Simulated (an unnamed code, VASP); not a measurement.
# K3Cl4O16 in two plane-wave programs

Wanted: the spread between two codes on one cell, functional and k mesh. The structure shown is the end of the VASP relaxation below.

Program: the unnamed code. Level of theory: plane waves, with VASP 6.6.1 beside it; single point at r2SCAN. Results are calculated unless marked as measured.

## 1. Set-up

The cell holds 23 atoms: 3 K, 4 Cl and 16 O. Cell: a = 7.445 Å, b = 7.445 Å, c = 7.445 Å, α = 90.0°, β = 90.0°, γ = 90.0°. It derives from KClO4. Nearest the centre at fractional (0.000, 0.000, 0.500): O20 at 3.11 Å, O16 at 3.11 Å, O14 at 3.11 Å, O21 at 3.12 Å, O15 at 3.13 Å, O8 at 3.14 Å, O19 at 3.14 Å, O10 at 3.14 Å. The cell carries charge −1.

## 2. VASP: relaxation, r2SCAN

This run makes the geometry at which the two programs are then compared.

Lines of VASP's logs that name or quote its potential files are left out.

The input, INCAR:

```
SYSTEM = K3Cl4O16
PREC = Normal
ENCUT = 400
EDIFF = 1E-05
NELM = 120
ISMEAR = 0
SIGMA = 0.05
LREAL = Auto
ALGO = Normal
METAGGA = R2SCAN
LASPH = .TRUE.
NELECT = 146
NBANDS = 96
LORBIT = 11
LWAVE = True
LCHARG = .FALSE.
NCORE = 4
IBRION = 2
NSW = 50
ISIF = 2
EDIFFG = -0.03
POTIM = 0.4
MAXMIX = 40
ISYM = 0
```

The input, POSCAR:

```
K3Cl4O16
1.0
    7.4452172052      0.0000000000      0.0000000000
    0.0000000000      0.0000000000     -7.4452172052
    0.0000000000      7.4452172052      0.0000000000
K Cl O
3 4 16
Direct
    0.5000000000      0.0000000000      0.0000000000
    0.5000000000      0.5000000000      0.5000000000
    0.0000000000      0.5000000000      0.0000000000
    0.5000000000      0.5000000000      0.0000000000
    0.0000000000      0.5000000000      0.5000000000
    0.0000000000      0.0000000000      0.0000000000
    0.5000000000      0.0000000000      0.5000000000
    0.3866479200      0.8837019100      0.6174559000
    0.8768339900      0.8884626700      0.1046299100
    0.8860572500      0.3868827500      0.6131024200
    0.3877584400      0.3877584400      0.1122415600
    0.3877584400      0.6122415600      0.8877584400
    0.8856872900      0.6115667700      0.3811176300
    0.8881977000      0.1149945800      0.8828129100
    0.3874681400      0.1126375300      0.3839516300
    0.1126263000      0.6142816300      0.6123849500
    0.6122415600      0.6122415600      0.1122415600
    0.6089445600      0.1142620800      0.6151897000
    0.1157840800      0.1085567800      0.1079228700
    0.1121607200      0.8890232800      0.8827266900
    0.6124595600      0.8917161000      0.3888576300
    0.6122415600      0.3877584400      0.8877584400
    0.1131905100      0.3944021200      0.3908188700
```

The input, KPOINTS:

```
Automatic mesh
0
Gamma
2 2 2
0 0 0
```

The projector-augmented-wave data sets are K_pv, Cl and O (PBE family, release 64).

On the command line:

```sh
$ mpirun -np 4 vasp_std
```

Numbers of over 12 decimals in the logs are rounded to 6 here.

The program printed:

```text
[banner, memory and clock lines left out]
running    4 mpi-ranks, on    1 nodes
 distrk:  each k-point on    4 cores,    1 groups
 distr:  one band on    4 cores,    1 groups

 POSCAR found type information on POSCAR K ClO
 POSCAR found :  3 types and      23 ions
|                                                                             |
|               ----> ADVICE to this user running VASP <----                  |
|                                                                             |
|     You enforced a specific xc type in the INCAR file but a different       |
|     [... a line on the potential file left out ...]
|     I HOPE YOU KNOW WHAT YOU ARE DOING!                                     |
|                                                                             |

 LDA part: xc-table for (None), standard interpolation
 POSCAR, INCAR and KPOINTS ok, starting setup
 FFT: planning ... GRIDC
 FFT: planning ... GRID_SOFT
 FFT: planning ... GRID
 WAVECAR not read
 entering main loop
       N       E                     dE             d eps       ncg     rms          rms(c)
DAV:   1     0.115834293200E+04    0.11583E+04   -0.62333E+04  1536   0.116E+03
DAV:   2    -0.931008987233E+02   -0.12514E+04   -0.11984E+04  1976   0.331E+02
DAV:   3    -0.218555547415E+03   -0.12545E+03   -0.12475E+03  1792   0.118E+02
DAV:   4    -0.221106272481E+03   -0.25507E+01   -0.25313E+01  1960   0.167E+01
DAV:   5    -0.221168697451E+03   -0.62425E-01   -0.62082E-01  1952   0.250E+00BRMIX: very serious problems
 the old and the new charge density differ
 old charge density:   145.00000 new  145.99998
    0.885E+01
DAV:   6    -0.147736714506E+03    0.73432E+02   -0.59054E+01  1856   0.264E+01    0.451E+01
DAV:   7    -0.149661170769E+03   -0.19245E+01   -0.12936E+01  1824   0.110E+01    0.318E+01
DAV:   8    -0.149705875346E+03   -0.44705E-01   -0.25937E-01  1864   0.204E+00    0.212E+01
DAV:   9    -0.149740004356E+03   -0.34129E-01   -0.22829E-01  1784   0.194E+00    0.383E+00
DAV:  10    -0.149750543703E+03   -0.10539E-01   -0.15735E-02  1848   0.499E-01    0.172E+00
DAV:  11    -0.149759599474E+03   -0.90558E-02   -0.37582E-03  1752   0.264E-01    0.219E-01
DAV:  12    -0.149763729579E+03   -0.41301E-02   -0.91282E-04  1776   0.128E-01    0.131E-01
DAV:  13    -0.149764663898E+03   -0.93432E-03   -0.24264E-04  1760   0.606E-02    0.181E-01
DAV:  14    -0.149764801244E+03   -0.13735E-03   -0.50922E-05  1576   0.333E-02    0.728E-02
DAV:  15    -0.149764976874E+03   -0.17563E-03   -0.32727E-05  1336   0.267E-02    0.176E-02
DAV:  16    -0.149765073481E+03   -0.96607E-04   -0.83590E-06  1320   0.139E-02    0.885E-03
DAV:  17    -0.149765119929E+03   -0.46448E-04   -0.46782E-06  1128   0.103E-02    0.290E-03
DAV:  18    -0.149765116490E+03    0.34389E-05   -0.26539E-06  1104   0.736E-03
   1 F= -.14976512E+03 E0= -.14976512E+03  d E =-.149765E+03
[... from here on, the cycles between the ionic steps are left out ...]
   2 F= -.14880744E+03 E0= -.14880744E+03  d E =0.957679E+00
   5 F= -.14998907E+03 E0= -.14998907E+03  d E =-.473701E-01
   6 F= -.14998693E+03 E0= -.14998693E+03  d E =0.214599E-02
   7 F= -.14999866E+03 E0= -.14999866E+03  d E =-.959283E-02
   8 F= -.15000444E+03 E0= -.15000444E+03  d E =-.577372E-02
   9 F= -.15000444E+03 E0= -.15000444E+03  d E =-.577525E-02
  10 F= -.15000485E+03 E0= -.15000485E+03  d E =-.407707E-03
  11 F= -.15000473E+03 E0= -.15000473E+03  d E =-.288095E-03
  12 F= -.15000448E+03 E0= -.15000448E+03  d E =-.436070E-04
  13 F= -.15000483E+03 E0= -.15000483E+03  d E =-.349798E-03
  14 F= -.15000486E+03 E0= -.15000486E+03  d E =-.373658E-03
 curvature:  -0.53 expect dE=-0.148E-03 dE for cont linesearch -0.748E-07
 trial: gam= 0.11944 g(F)=  0.277E-03 g(S)=  0.000E+00 ort =-0.255E-04 (trialstep = 0.438E+00)
 search vector abs. value=  0.337E-03
 bond charge predicted
       N       E                     dE             d eps       ncg     rms          rms(c)
DAV:   1    -0.150004814772E+03    0.34413E-04   -0.12179E-02  1552   0.398E-01    0.708E-02
DAV:   2    -0.150005161058E+03   -0.34629E-03   -0.35060E-04  1632   0.714E-02    0.336E-02
DAV:   3    -0.150004871769E+03    0.28929E-03   -0.21952E-05  1224   0.256E-02    0.184E-02
DAV:   4    -0.150005003518E+03   -0.13175E-03   -0.10232E-05  1104   0.167E-02    0.782E-03
DAV:   5    -0.150005004792E+03   -0.12745E-05   -0.36435E-06  1104   0.879E-03
  15 F= -.15000500E+03 E0= -.15000500E+03  d E =-.147884E-03
 trial-energy change:   -0.000148  1 .order   -0.000082   -0.000120   -0.000044
 step:   0.4750(harm=  0.6872)  dis= 0.00044  next Energy=  -150.005007 (dE=-0.150E-03)
 reached required accuracy - stopping structural energy minimisation
 writing wavefunctions
```

OUTCAR, selected parts (step 2):

```text
NELECT = 146

 ion  position               nearest neighbor table
   1  0.500  0.000  0.000-   9 3.03  19 3.08   8 3.09  15 3.09  18 3.10  17 3.12  12 3.12  11 3.12
                            22 3.12  21 3.12  20 3.13  14 3.14   4 3.72   6 3.72   7 3.72   7 3.72
   2  0.500  0.500  0.500-  23 3.09   8 3.10  18 3.11  10 3.11  13 3.12  17 3.12  12 3.12  22 3.12
                            11 3.12  16 3.12  15 3.13  21 3.15   4 3.72   5 3.72   7 3.72   4 3.72
   3  0.000  0.500  0.000-  13 3.08  14 3.11  10 3.12  11 3.12  12 3.12  17 3.12  22 3.12  16 3.12
                            23 3.13   9 3.13  20 3.14  19 3.14   4 3.72   5 3.72   6 3.72   5 3.72
   4  0.500  0.500  0.000-  11 1.45  12 1.45  17 1.45  22 1.45   2 3.72   3 3.72   1 3.72   2 3.72
                             1 3.72   3 3.72
   5  0.000  0.500  0.500-  23 1.41  16 1.46  10 1.46  13 1.48   2 3.72   3 3.72   3 3.72   2 3.72

 Found      8 irreducible k-points:

   k-points           NKPTS =      8   k-points in BZ     NKDIM =      8   number of bands    NBANDS=     96

   dimension x,y,z NGX =    36 NGY =   36 NGZ =   36
   dimension x,y,z NGXF=    72 NGYF=   72 NGZF=   72

   ENCUT  =  400.0 eV  29.40 Ry    5.42 a.u.  12.14 12.14 12.14*2*pi/ulx,y,z

 k-points in reciprocal lattice and weights: Automatic mesh
   0.00000000  0.00000000  0.00000000       0.125
   0.50000000  0.00000000  0.00000000       0.125
   0.00000000  0.50000000  0.00000000       0.125
   0.00000000  0.00000000  0.50000000       0.125
   0.50000000  0.50000000  0.00000000       0.125
   0.00000000  0.50000000  0.50000000       0.125
   0.50000000  0.00000000  0.50000000       0.125
   0.50000000  0.50000000  0.50000000       0.125

 average (electrostatic) potential at core
       1 -17.1823       2 -17.1843       3 -17.1828       4-107.5759       5-106.7305
       6-106.7318       7-106.7311       8 -79.9666       9 -79.9696      10 -79.9662
      11 -80.8259      12 -80.8247      13 -79.9700      14 -79.9678      15 -79.9684
      16 -79.9628      17 -80.8239      18 -79.9704      19 -79.9630      20 -79.9667
      21 -79.9626      22 -80.8222      23 -79.9672

 E-fermi :  -2.0352

 k-point     1 :       0.0000    0.0000    0.0000
  band No.  band energies     occupation
    ...
     69      -2.5474      2.00000
     70      -2.5421      2.00000
     71      -2.3072      2.00000
     72      -2.3032      2.00000
     73      -2.3021      2.00000
     74       3.5782      0.00000
     75       5.2581      0.00000
     76       5.3970      0.00000
     77       5.3987      0.00000
     78       5.4011      0.00000
    ...

 k-point     2 :       0.5000    0.0000    0.0000
  band No.  band energies     occupation
    ...
     69      -2.5088      2.00000
     70      -2.5070      2.00000
     71      -2.4661      2.00000
     72      -2.4196      2.00000
     73      -2.4128      2.00000
     74       4.3493      0.00000
     75       4.6886      0.00000
     76       5.3328      0.00000
     77       5.4864      0.00000
     78       5.7644      0.00000
    ...

 k-point     3 :       0.0000    0.5000    0.0000
  band No.  band energies     occupation
    ...
     69      -2.5108      2.00000
     70      -2.5063      2.00000
     71      -2.4663      2.00000
     72      -2.4167      2.00000
     73      -2.4150      2.00000
     74       4.3496      0.00000
     75       4.6884      0.00000
     76       5.3323      0.00000
     77       5.4865      0.00000
     78       5.7652      0.00000
    ...

  Total       -2.9969332     -3.5201661     -3.0212794     -0.0595255      0.0341724     -0.0201594
  in kB      -11.6347090    -13.6660064    -11.7292259     -0.2310901      0.1326643     -0.0782628
  external PRESSURE =     -12.3433138 kB  Pullay stress =       0.0000000 kB

  energy-cutoff  :      400.00
  volume of cell :      412.70
      direct lattice vectors                 reciprocal lattice vectors
     7.445217205  0.000000000  0.000000000     0.134314416  0.000000000  0.000000000
     0.000000000  0.000000000 -7.445217205     0.000000000  0.000000000 -0.134314416
     0.000000000  7.445217205  0.000000000     0.000000000  0.134314416  0.000000000

 POSITION                                       TOTAL-FORCE (eV/Angst)
 -----------------------------------------------------------------------------------
      3.72172      7.44494     -0.00030        -0.005498      0.001908     -0.000976
      3.72226      3.72301     -3.72281        -0.001084      0.002533     -0.002193
      7.44413      7.44394     -3.72318        -0.005653     -0.006625     -0.004131
      3.72158      0.00086     -3.72274         0.007480     -0.009860     -0.001593
      7.44191      3.71800     -3.73256         0.006925     -0.012401      0.008480
      7.43587      7.41269     -0.00243         0.008305      0.013264     -0.008766
      3.71650      3.72997     -0.00348         0.004356     -0.002104      0.010576
      2.90437      4.56743     -6.59632         0.000199      0.006102      0.002470
      6.56480      0.76577     -6.61442        -0.008217      0.006399      0.002235
      6.59940      4.55590     -2.91085        -0.012969     -0.008309     -0.002958
      2.88806      0.83414     -2.88785        -0.009523      0.007399      0.010402
      2.88668      6.61158     -4.55581        -0.009537      0.001309      0.002201
      6.60002      2.85958     -4.53498         0.007652     -0.017429     -0.002983
      6.62242      6.59620     -0.87250        -0.003028      0.000481      0.004729
      2.89409      2.88039     -0.83322        -0.000589     -0.014448     -0.004323
      0.82001      4.56412     -4.56418         0.005399      0.000371      0.006400
      4.55411      0.83517     -4.55750        -0.013165      0.008177     -0.007575
      4.51563      4.57880     -0.85802         0.005905      0.003410     -0.002150
      0.84064      0.80630     -0.81681         0.008123      0.002975     -0.006492
      0.82321      6.59702     -6.59549         0.013281      0.003506     -0.005449
      4.55269      2.89567     -6.61669         0.006336      0.001931     -0.001627
      4.55673      6.61248     -2.88960        -0.001093      0.008666     -0.007141
      0.85719      2.88958     -2.91853        -0.003606      0.002746      0.010865
 -----------------------------------------------------------------------------------
    total drift:                                0.022762     -0.020252      0.013690

  FREE ENERGIE OF THE ION-ELECTRON SYSTEM (eV)
  ---------------------------------------------------
  free  energy   TOTEN  =      -150.0050047925 eV

  energy  without entropy=     -150.0050047925  energy(sigma->0) =     -150.00500479

 reached required accuracy - stopping structural energy minimisation

 total charge
# of ion       s       p       d       tot
------------------------------------------
    1        0.026   6.000   0.031   6.057
    2        0.026   6.000   0.031   6.057
    3        0.026   6.000   0.031   6.057
    4        1.554   3.228   0.000   4.782
    5        1.553   3.223   0.000   4.776
    6        1.553   3.224   0.000   4.776
    7        1.553   3.224   0.000   4.776
    8        1.637   3.555   0.000   5.192
    9        1.637   3.556   0.000   5.192
   10        1.637   3.555   0.000   5.192
   11        1.638   3.555   0.000   5.193
   12        1.638   3.554   0.000   5.192
   13        1.637   3.555   0.000   5.192
   14        1.637   3.555   0.000   5.193
   15        1.637   3.555   0.000   5.192
   16        1.637   3.555   0.000   5.192
   17        1.638   3.555   0.000   5.193
   18        1.637   3.555   0.000   5.192
   19        1.637   3.555   0.000   5.191
   20        1.637   3.555   0.000   5.193
   21        1.637   3.555   0.000   5.192
   22        1.638   3.554   0.000   5.193
   23        1.637   3.555   0.000   5.192
--------------------------------------------------
tot         32.487  87.777   0.093 120.357

[... 3 further parts left out ...]
```

CONTCAR:

```
K3Cl4O16
   1.00000000000000
     7.4452172051999996    0.0000000000000000    0.0000000000000000
     0.0000000000000000    0.0000000000000000   -7.4452172051999996
     0.0000000000000000    7.4452172051999996    0.0000000000000000
  K               Cl              O
     3     4    16
Direct
     0.4998810874631087    0.0000405210573120    0.9999632737436477
     0.4999527054170499    0.5000274007905183    0.5000535981793175
     0.9998534243331181    0.5000761061437138    0.9998289753008897
     0.4998622588464329    0.5000177071889512    0.0001156050329038
     0.9995552971267970    0.5013369432888495    0.4993809433684863
     0.9987438737441140    0.0003259042610041    0.9956312957698401
     0.4991799100573397    0.0004669503955654    0.5009884779194290
     0.3900988184571213    0.8859806585351125    0.6134718874399352
     0.8817468761859000    0.8884115794564031    0.1028533265420195
     0.8863941294508625    0.3909688916172782    0.6119227725627603
     0.3879079953159227    0.3878793014356742    0.1120370643665619
     0.3877233466894738    0.6119115087708188    0.8880299625515597
     0.8864782636394463    0.6091127442822486    0.3840832550551387
     0.8894862167902329    0.1171897559811401    0.8859651202598859
     0.3887186568349897    0.1119133273658140    0.3868772566615140
     0.1101394315728483    0.6130346897820135    0.6130269895731533
     0.6116829947056466    0.6121381049213195    0.1121753393952423
     0.6065141739753946    0.1152449168883332    0.6149993425225360
     0.1129098364206702    0.1097099268266378    0.1082977586647693
     0.1105690315933046    0.8858700567654715    0.8860744805223505
     0.6114917189088904    0.8887163420606735    0.3889305357252233
     0.6120349933584366    0.3881143921697803    0.8881517789903318
     0.1151329791129009    0.3920004700153784    0.3881120698524954
```

The cell is charged against a uniform background. The gap is read on the k-mesh alone, so it is an upper bound where the band edges lie off the mesh. The PAW data sets were made with PBE, which is usual practice but a small mismatch for other functionals.

(Part 1 of 2 ends here.)

[Lines on the potential files, build, host, timing and source positions are cut from VASP's logs without a mark.]

[Logs are printed without paths, hosts, clocks, repeated set-up lines and the standing remarks that a program may print on its own settings, such as how far it seeks lower states.]

[Hosts, paths, dates, database ids (printed as entryN), source tags and the programs' standing remarks are cut or masked in the printed files.]
